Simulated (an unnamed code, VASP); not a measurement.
## YbMn2Sb2 in two plane-wave programs

Wanted: the spread between two codes on one cell, functional and k mesh. The cell is taken from a series of runs on this material, whose earlier steps may have relaxed, scaled, displaced or heated it; both programs get it as it stands.

Main program and level: unnamed code; plane waves, with VASP 6.6.1 beside it; PBEsol, DFT+U.

## Step 1: The structure

Symmetry: P-3m1, No. 164, trigonal system. Conventional cell: a = 4.522 Å, b = 4.522 Å, c = 7.439 Å, α = 90.00°, β = 90.00°, γ = 120.00°. Yb has 6 Sb at 3.25 Å nearest. Nearest to Mn lie 4 Sb at 2.68 to 2.76 Å. Nearest to Sb lie 4 Mn at 2.68 to 2.76 Å and 3 Yb at 3.25 Å. Farther neighbours are not listed.

## Step 2: unnamed code: relaxation of cell and atoms, PBEsol, DFT+U

The unnamed code runs on its default PAW (the set named soft_2) files.

The relaxed volume is the usual yardstick between codes: in a stiff, nearly cubic crystal its relative difference is about their pressure difference at one cell divided by the bulk modulus.

input.yaml

```yaml
crystal:
  lattice:
    - [4.522, 0.0, 0.0]
    - [-2.261, 3.9161668759, 0.0]
    - [0.0, 0.0, 7.439]
  atoms:
    - { symbol: Yb, position: [0.0, 0.0, 0.0] }
    - { symbol: Mn, position: [0.3333333333, 0.6666666667, 0.62], spin: 4.0 }
    - { symbol: Mn, position: [0.6666666667, 0.3333333333, 0.38], spin: -4.0 }
    - { symbol: Sb, position: [0.3333333333, 0.6666666667, 0.26] }
    - { symbol: Sb, position: [0.6666666667, 0.3333333333, 0.74] }
kpoints:
  mp_grid: { grid: [9, 9, 4] }
hamiltonian:
  xc: pbesol
  hubbard:
    sites:
      - { species: Mn, l: d, u_eff: 3.9 }
      - { species: Yb, l: f, u_eff: 6.0 }
scf:
  occupations: { method: gaussian, width: 0.02 }
output:
  forces: true
  stress: true
  eigenvalues: true
  populations: true
magnetization:
  spin_polarized: true
relax:
  adjacent_minimum: "off"
  f_tol: 0.005
  max_steps: 60
  cell: { stress_tol: 0.03 }
```

Started as:

```
$ dft run input.yaml --threads 8 --pin off --max-ram 16384MiB --backend cpu --events-out ev --progress --plain --runs-dir out
```

Numbers of over 12 decimals in the logs are rounded to 6 here.

Output:

```text
Yb: projections on atomic orbitals take those of the free atom [Kr 4d10] 4f14 5s2 5p6 5d0 6s2, of charge +0.00 (hamiltonian.pseudopotentials.projection_atoms); the dataset's partial waves leave at most 1.5e-4 of an orbital's norm unspanned inside its sphere
Mn: projections on atomic orbitals take those of the free atom [Ne] 3s2 3p6 3d5 4s2, of charge +0.00 (hamiltonian.pseudopotentials.projection_atoms); the dataset's partial waves leave at most 9.0e-7 of an orbital's norm unspanned inside its sphere
Sb: projections on atomic orbitals take those of the free atom [Kr] 4d10 5s2 5p3, of charge +0.00 (hamiltonian.pseudopotentials.projection_atoms); the dataset's partial waves leave at most 3.6e-6 of an orbital's norm unspanned inside its sphere
Engine: dft, aarch64-unknown-linux-gnu
Pseudopotentials: kind: paw
Pseudopotential: Yb, paw, valence charge 24, recommended cutoff 420 eV (normal), Yb.paw
Pseudopotential: Mn, paw, valence charge 15, recommended cutoff 420 eV (normal), Mn.paw
Pseudopotential: Sb, paw, valence charge 15, recommended cutoff 420 eV (normal), Sb.paw
Functional definition: PBEsol
  exchange = pbesol_x
  correlation = pbesol_c
Crystal: 5 atoms, lattice volume = 131.737 Å³
Basis set: ecut = 420 eV, 2563 PW (Γ), exchange–correlation on 64×64×100 points (8 copies of the dense FFT grid, shifted against one another)
Bands: 56, of which v1, the nominal top of the filled ones, is band 42 counted from 1 (41 counted from 0)
Symmetry: 6 space group operations
Space group: P3m1 (ITA 156), of the structure as read, at distance tolerance 5.1e-5 Å
Magnetic group: BNS 164.87 (UNI 1317), of the structure as read, at distance tolerance 5.1e-5 Å
k-points: 43 of 324 (time reversal used)
Non-local potential: Yb, projectors of the file, l = 0: 3, l = 1: 2, l = 2: 2, l = 3: 3
Non-local potential: Mn, projectors of the file, l = 0: 3, l = 1: 2, l = 2: 3, l = 3: 1
Non-local potential: Sb, projectors of the file, l = 0: 2, l = 1: 2, l = 2: 2, l = 3: 2
PAW form: soft (Blöchl's): semilocal exchange-correlation on the pseudo side does not see the compensation charge
PAW frozen core: Yb, regenerated for the run's functional, and the local potential with it (the file was generated under x = pbe(κ = 0.804, μ = 0.219515), c = pbe(β = 0.066725))
PAW frozen core: Mn, regenerated for the run's functional, and the local potential with it (the file was generated under x = pbe(κ = 0.804, μ = 0.219515), c = pbe(β = 0.066725))
PAW frozen core: Sb, regenerated for the run's functional, and the local potential with it (the file was generated under x = pbe(κ = 0.804, μ = 0.219515), c = pbe(β = 0.066725))
PAW one-centre angular grid: Yb, 590 points (default); XC on 64 Gauss nodes
PAW one-centre angular grid: Mn, 590 points (default); XC on 64 Gauss nodes
PAW one-centre angular grid: Sb, 590 points (default); XC on 64 Gauss nodes
Initial density: superposition of atomic densities (chi_scale 0.1, normalization cell)
Starting moments: Σ|m| = 8 μB on 2 of 5 sites
Starting magnetic order: antiferromagnet; an inversion exchanges its spin sublattices: spin-degenerate at every k-point
Initial wavefunctions: pseudopotential atomic-orbital guess
Functional: x = pbesol(κ = 0.804, μ = 0.123457), c = pbesol(β = 0.046)
iter 1 solved again at ethr=1.09e-3 eV; its pass at ethr=3.10e-3 eV (dr2=9.13e-1 eV) is discarded
SCF iter   1: F=—  HF=-34227.266917 eV  |F-HF|=—  |Δ(HF+E_count)|=         —  Δρ=3.10e-2 (↑3.10e-2 ↓3.10e-2)  dr2=9.10e-1  dr2_m=9.89e-1  M=-0.000 μB ∫|m|=9.310 μB  β_m=0.30  ethr=1.09e-3  ⟨swp⟩=2.0  Hψ=26728  notcnv=0
Mixer restart at iter 1: flushing history
preconditioner: auto → Resta (q_TF=auto, 2.531 Å⁻¹)  ε∞=11.6  [insulator: Δε(μ)=0.065 eV  Ē_g=6.283 eV  σ=0.020 eV  W_gap=0.98  n_scr=34 (ndim 8)  ℏωp=20.5 eV  f_vac=0.009  D(μ)=0.08/eV (n_scr^D=0)  ε∞_Penn≈11.6]
spin=Collinear: Resta preconditioning applied to the charge; magnetization (m = ρ↑ − ρ↓) channel mixes plain (no charge-response kernel on spin).
SCF iter   2: F=—  HF=-34227.614407 eV  |F-HF|=—  |Δ(HF+E_count)|=   3.47e-1  Δρ=2.30e-2 (↑2.30e-2 ↓2.30e-2)  dr2=5.33e-1  dr2_m=5.44e-1  M=-0.000 μB ∫|m|=9.418 μB  β_m=0.65  ethr=1.08e-3  ⟨swp⟩=2.2  Hψ=7555  notcnv=0
SCF iter   3: F=—  HF=-34228.418358 eV  |F-HF|=—  |Δ(HF+E_count)|=   8.04e-1  Δρ=7.29e-3 (↑7.29e-3 ↓7.28e-3)  dr2=2.09e-1  dr2_m=1.20e-2  M=0.000 μB ∫|m|=9.618 μB  β_m=0.63  ethr=6.34e-4  ⟨swp⟩=2.0  Hψ=7837  notcnv=0  defer=616
SCF iter   4: F=—  HF=-34228.506397 eV  |F-HF|=—  |Δ(HF+E_count)|=   8.80e-2  Δρ=2.28e-3 (↑2.28e-3 ↓2.28e-3)  dr2=2.49e-2  dr2_m=1.28e-3  M=0.000 μB ∫|m|=9.668 μB  β_m=0.57  ethr=2.49e-4  ⟨swp⟩=3.3  Hψ=10354  notcnv=0  defer=616
[...]
SCF iter   6: F=—  HF=-34228.599317 eV  |F-HF|=—  |Δ(HF+E_count)|=   1.97e-9  Δρ=6.38e-7 (↑6.37e-7 ↓6.38e-7)  dr2=3.25e-9  dr2_m=5.20e-11  M=0.000 μB ∫|m|=9.783 μB  β_m=0.81  ethr=3.28e-11  ⟨swp⟩=2.0  Hψ=7515  notcnv=0
SCF iter   7: F=-34228.599317 eV  HF=-34228.599317 eV  |F-HF|=1.53e-10  |Δ(HF+E_count)|=  2.11e-10  Δρ=2.36e-7 (↑2.33e-7 ↓2.36e-7)  dr2=5.14e-10  dr2_m=7.60e-12  M=0.000 μB ∫|m|=9.783 μB  ethr=2.88e-12  ⟨swp⟩=5.3  Hψ=17561  notcnv=0
SCF 6 converged in 7 iterations: F = -34228.599317 eV  dr2 = 5.14e-10
relax step   6: F+E_penalty+E_count = -34228.59931691 eV  Δ(F+E_penalty+E_count) = -3.462e-5 eV  max|allowed force component| = 7.703e-4 eV/Å  Δτ_max = 0.0009 Å  P = -0.004 GPa  Ω = 131.641 Å³  energy of the carried Pulay correction = +2.196e-5 eV  (7 SCF iters, dr2 threshold 2.42e-9 eV, accepted)
iter 1 solved again at ethr=1.14e-7 eV; its pass at ethr=3.10e-3 eV (dr2=9.62e-5 eV) is discarded
SCF iter   1: F=—  HF=-34228.599296 eV  |F-HF|=—  |Δ(HF+E_count)|=         —  Δρ=7.08e-7 (↑7.08e-7 ↓6.72e-7)  dr2=2.64e-9  dr2_m=6.93e-11  M=0.000 μB ∫|m|=9.783 μB  β_m=0.30  ethr=1.14e-7  ⟨swp⟩=4.0  Hψ=37543  notcnv=0
eigensolver tolerance schedule: the retry pair's looser diagonalisation over-reported the residual by 36366.46 of it (diagonalisation noise at an unbounded share of the residual, at the tolerance the schedule requests for it); recorded, not acted on — ethr = c·dr2/N_el stays at c = 1.0e-1
spin=Collinear: Resta preconditioning applied to the charge; magnetization (m = ρ↑ − ρ↓) channel mixes plain (no charge-response kernel on spin).
SCF iter   2: F=—  HF=-34228.599295 eV  |F-HF|=—  |Δ(HF+E_count)|=   4.53e-7  Δρ=3.56e-7 (↑3.56e-7 ↓3.53e-7)  dr2=3.74e-10  dr2_m=3.58e-11  M=0.000 μB ∫|m|=9.783 μB  β_m=0.33  ethr=3.15e-12  ⟨swp⟩=4.3  Hψ=15254  notcnv=0
SCF iter   3: F=—  HF=-34228.599295 eV  |F-HF|=—  |Δ(HF+E_count)|=  5.09e-11  Δρ=2.77e-7 (↑2.77e-7 ↓2.73e-7)  dr2=2.68e-10  dr2_m=1.76e-11  M=0.000 μB ∫|m|=9.783 μB  β_m=0.55  ethr=1.00e-12  ⟨swp⟩=2.0  Hψ=5331  notcnv=0
SCF iter   4: F=—  HF=-34228.599295 eV  |F-HF|=—  |Δ(HF+E_count)|=  1.09e-10  Δρ=1.36e-7 (↑1.36e-7 ↓1.36e-7)  dr2=9.44e-11  dr2_m=1.56e-12  M=0.000 μB ∫|m|=9.783 μB  β_m=0.47  ethr=1.00e-12  ⟨swp⟩=2.0  Hψ=5540  notcnv=0
SCF iter   5: F=—  HF=-34228.599295 eV  |F-HF|=—  |Δ(HF+E_count)|=  2.91e-11  Δρ=4.59e-8 (↑4.59e-8 ↓4.59e-8)  dr2=2.70e-11  dr2_m=3.70e-13  M=0.000 μB ∫|m|=9.783 μB  β_m=0.70  ethr=1.00e-12  ⟨swp⟩=2.0  Hψ=5550  notcnv=0
SCF iter   6: F=-34228.599295 eV  HF=-34228.599295 eV  |F-HF|=7.28e-12  |Δ(HF+E_count)|=  1.46e-11  Δρ=2.91e-8 (↑2.91e-8 ↓2.91e-8)  dr2=1.01e-11  dr2_m=2.17e-14  M=0.000 μB ∫|m|=9.783 μB  ethr=1.00e-12  ⟨swp⟩=6.5  Hψ=23377  notcnv=0
SCF 7 converged in 6 iterations: F = -34228.599295 eV  dr2 = 1.01e-11
relax step   7: F+E_penalty+E_count = -34228.59929545 eV  Δ(F+E_penalty+E_count) = +2.146e-5 eV  max|allowed force component| = 7.817e-4 eV/Å  Δτ_max = 0.0000 Å  P = -0.004 GPa  Ω = 131.641 Å³  stress off target by 6.60e-3 GPa  SCF on the basis re-selected at this cell (its energy is not comparable with the rows above)  (6 SCF iters)
basis re-selected at this cell: Δ(F+E_penalty+E_count) = +2.146e-5 eV, ΔP = +0.000 GPa vs the last step (what re-selecting the basis moved, of the pressure what is left beyond the Pulay correction that the steps carried, after the strain that the cell walked since its last selection, with what the two solves' SCF thresholds leave and, on support functions, any second-order correction that the steps lacked; it is no m [...]
SCF converged after 6 iterations
Magnetization: 0.0000 μB (42.0000 up, 42.0000 down)
Absolute magnetization: 9.7901 μB (∫|ρ↑−ρ↓|, with the PAW one-centre terms)
Spin contamination: 4.9555 ħ² per cell (⟨S²⟩ above its minimum at these occupations)
Per-site moments (μB) at R_I (Å): [(-4.195999964188905e-10, 1.311661), (4.472017, 1.153047), (-4.472017, 1.153047), (0.010343, 1.153047), (-0.010343, 1.153047)]
Free energy (F): -34228.599295 eV
Harris-Foulkes:  -34228.599295 eV  (|F-HF|=7.28e-12)
Internal energy: -34228.599295 eV  (E = F + TS)
E sigma→0 (E₀):  -34228.599295 eV
Fermi energy:    10.704405 eV
--- Per-component energies (eV) ---
  E_band       = -982.973237
  E_kinetic    = 1363.498523
  E_local      = -14281.446080  (includes V_loc(G=0)·N_el)
  E_nonlocal   = 1804.201316
  E_hartree    = 6185.163015
  E_xc         = -655.404407
  E_vxc        = -676.580887  (∫ρ·V_xc dr)
  E_hubbard    = 1.493161  (on-site DFT+U / exact-exchange correction)
  E_vhub       = -59.544031  (the Hubbard potential's part of the band-sum identity)
  E_paw        = -18799.095002  (= ΣΔE_a)
  E_vpaw       = -1503.428040  (= ΣTr[D̂ρ^β])
  E_aug_tail   = -0.000021  (compensation charges beyond the density's cutoff)
  E_ewald      = -9849.142009
  E_core_change = 2.132209  (= ΣΔE_core)
  E_smearing   = -0.000000  (= −TS)
  E_closure    = 0.000000  (closes the sum)
  Σ components = -34228.599295   (vs F -34228.599295, Δ=0.00e0)
--- Forces (eV/Å), atoms counted from 1 ---
  atom   1  Yb    -0.00000000     0.00000000    -0.00000004
  atom   2  Mn     0.00000000    -0.00000000     0.00021370
  atom   3  Mn    -0.00000000     0.00000000    -0.00021370
  atom   4  Sb     0.00000000    -0.00000000    -0.00078169
  atom   5  Sb    -0.00000000     0.00000000     0.00078173
  max |Σ_I F_I| component: 2.10e-9 eV/Å
--- Stress (GPa, compression-positive) ---
       -0.002933       0.000000      -0.000000
        0.000000      -0.002933      -0.000000
       -0.000000      -0.000000      -0.006595
  P = ⅓ Tr σ = -0.0042 GPa (-0.042 kbar)
--- Band table (eV; the first three rows and the last of 86) ---
  k-point 0 ↑: bands = [... 38 lower, 8.9037, 10.2945, 10.4880, 10.4880, 11.7530, 12.0554, 12.0554, 12.3819, ... 10 higher]
  k-point 1 ↑: bands = [... 38 lower, 9.0108, 9.4205, 10.2951, 10.2951, 11.7694, 12.0755, 12.0755, 12.7267, ... 10 higher]
  k-point 2 ↑: bands = [... 38 lower, 9.1438, 9.1438, 10.0822, 10.0822, 11.8568, 12.1367, 12.1367, 12.8179, ... 10 higher]
  k-point 42 ↓: bands = [... 38 lower, 8.7056, 8.7153, 9.0849, 9.1007, 11.6729, 11.9019, 12.0324, 12.4662, ... 10 higher]
Occupation matrices written to <dir>
--- Relaxed structure (5 steps of the walk, 5 accepted, 2 SCFs on fresh bases) ---
  F+E_penalty+E_count = -34228.59929545 eV   max|allowed force component| = 7.817e-4 eV/Å   (the final SCF, on the basis selected at the relaxed cell)
  cell:  # Å, volume = 131.6410 Å³
    - [4.551926, 0, 0]
    - [-2.275963, 3.942084, 0]
    - [0, 0.0, 7.336181]
  atoms:
    - { symbol: Yb, position: [0, 0, 1.011671685374433e-9] }
    - { symbol: Mn, position: [0.333333, 0.666667, 0.626188] }
    - { symbol: Mn, position: [0.666667, 0.333333, 0.373812] }
    - { symbol: Sb, position: [0.333333, 0.666667, 0.244006] }
    - { symbol: Sb, position: [0.666667, 0.333333, 0.755994] }
--- Löwdin populations: 5 sites ---
  site symbol       q [e]    m [muB]
     0     Yb     24.2199    -0.0000
     1     Mn     13.9424     4.6988
     2     Mn     13.9424    -4.6988
     3     Sb     15.7656    -0.0154
     4     Sb     15.7656     0.0154
  spilling = 0.004334 (of n_electrons = 84.000000)
```

Wall time 1.8 min (8 threads of Arm Neoverse V1, shared host); peak memory 1.1 GiB.

In the SCF lines HF is the Harris–Foulkes energy and dr2 the Hartree energy of the density residual, in eV; the loop may stop once dr2 is under the threshold and the program's other checks hold. Hψ counts applications of the Hamiltonian.

(Part 1 of 2 ends here.)

[Lines on the potential files, build, host, timing and source positions are cut from VASP's logs without a mark.]

[Logs are printed without paths, hosts, clocks, repeated set-up lines and the standing remarks that a program may print on its own settings, such as how far it seeks lower states.]

[Hosts, paths, dates, database ids (printed as entryN), source tags and the programs' standing remarks are cut or masked in the printed files.]

[VASP runs that did not converge can be left out without a line of their own.]
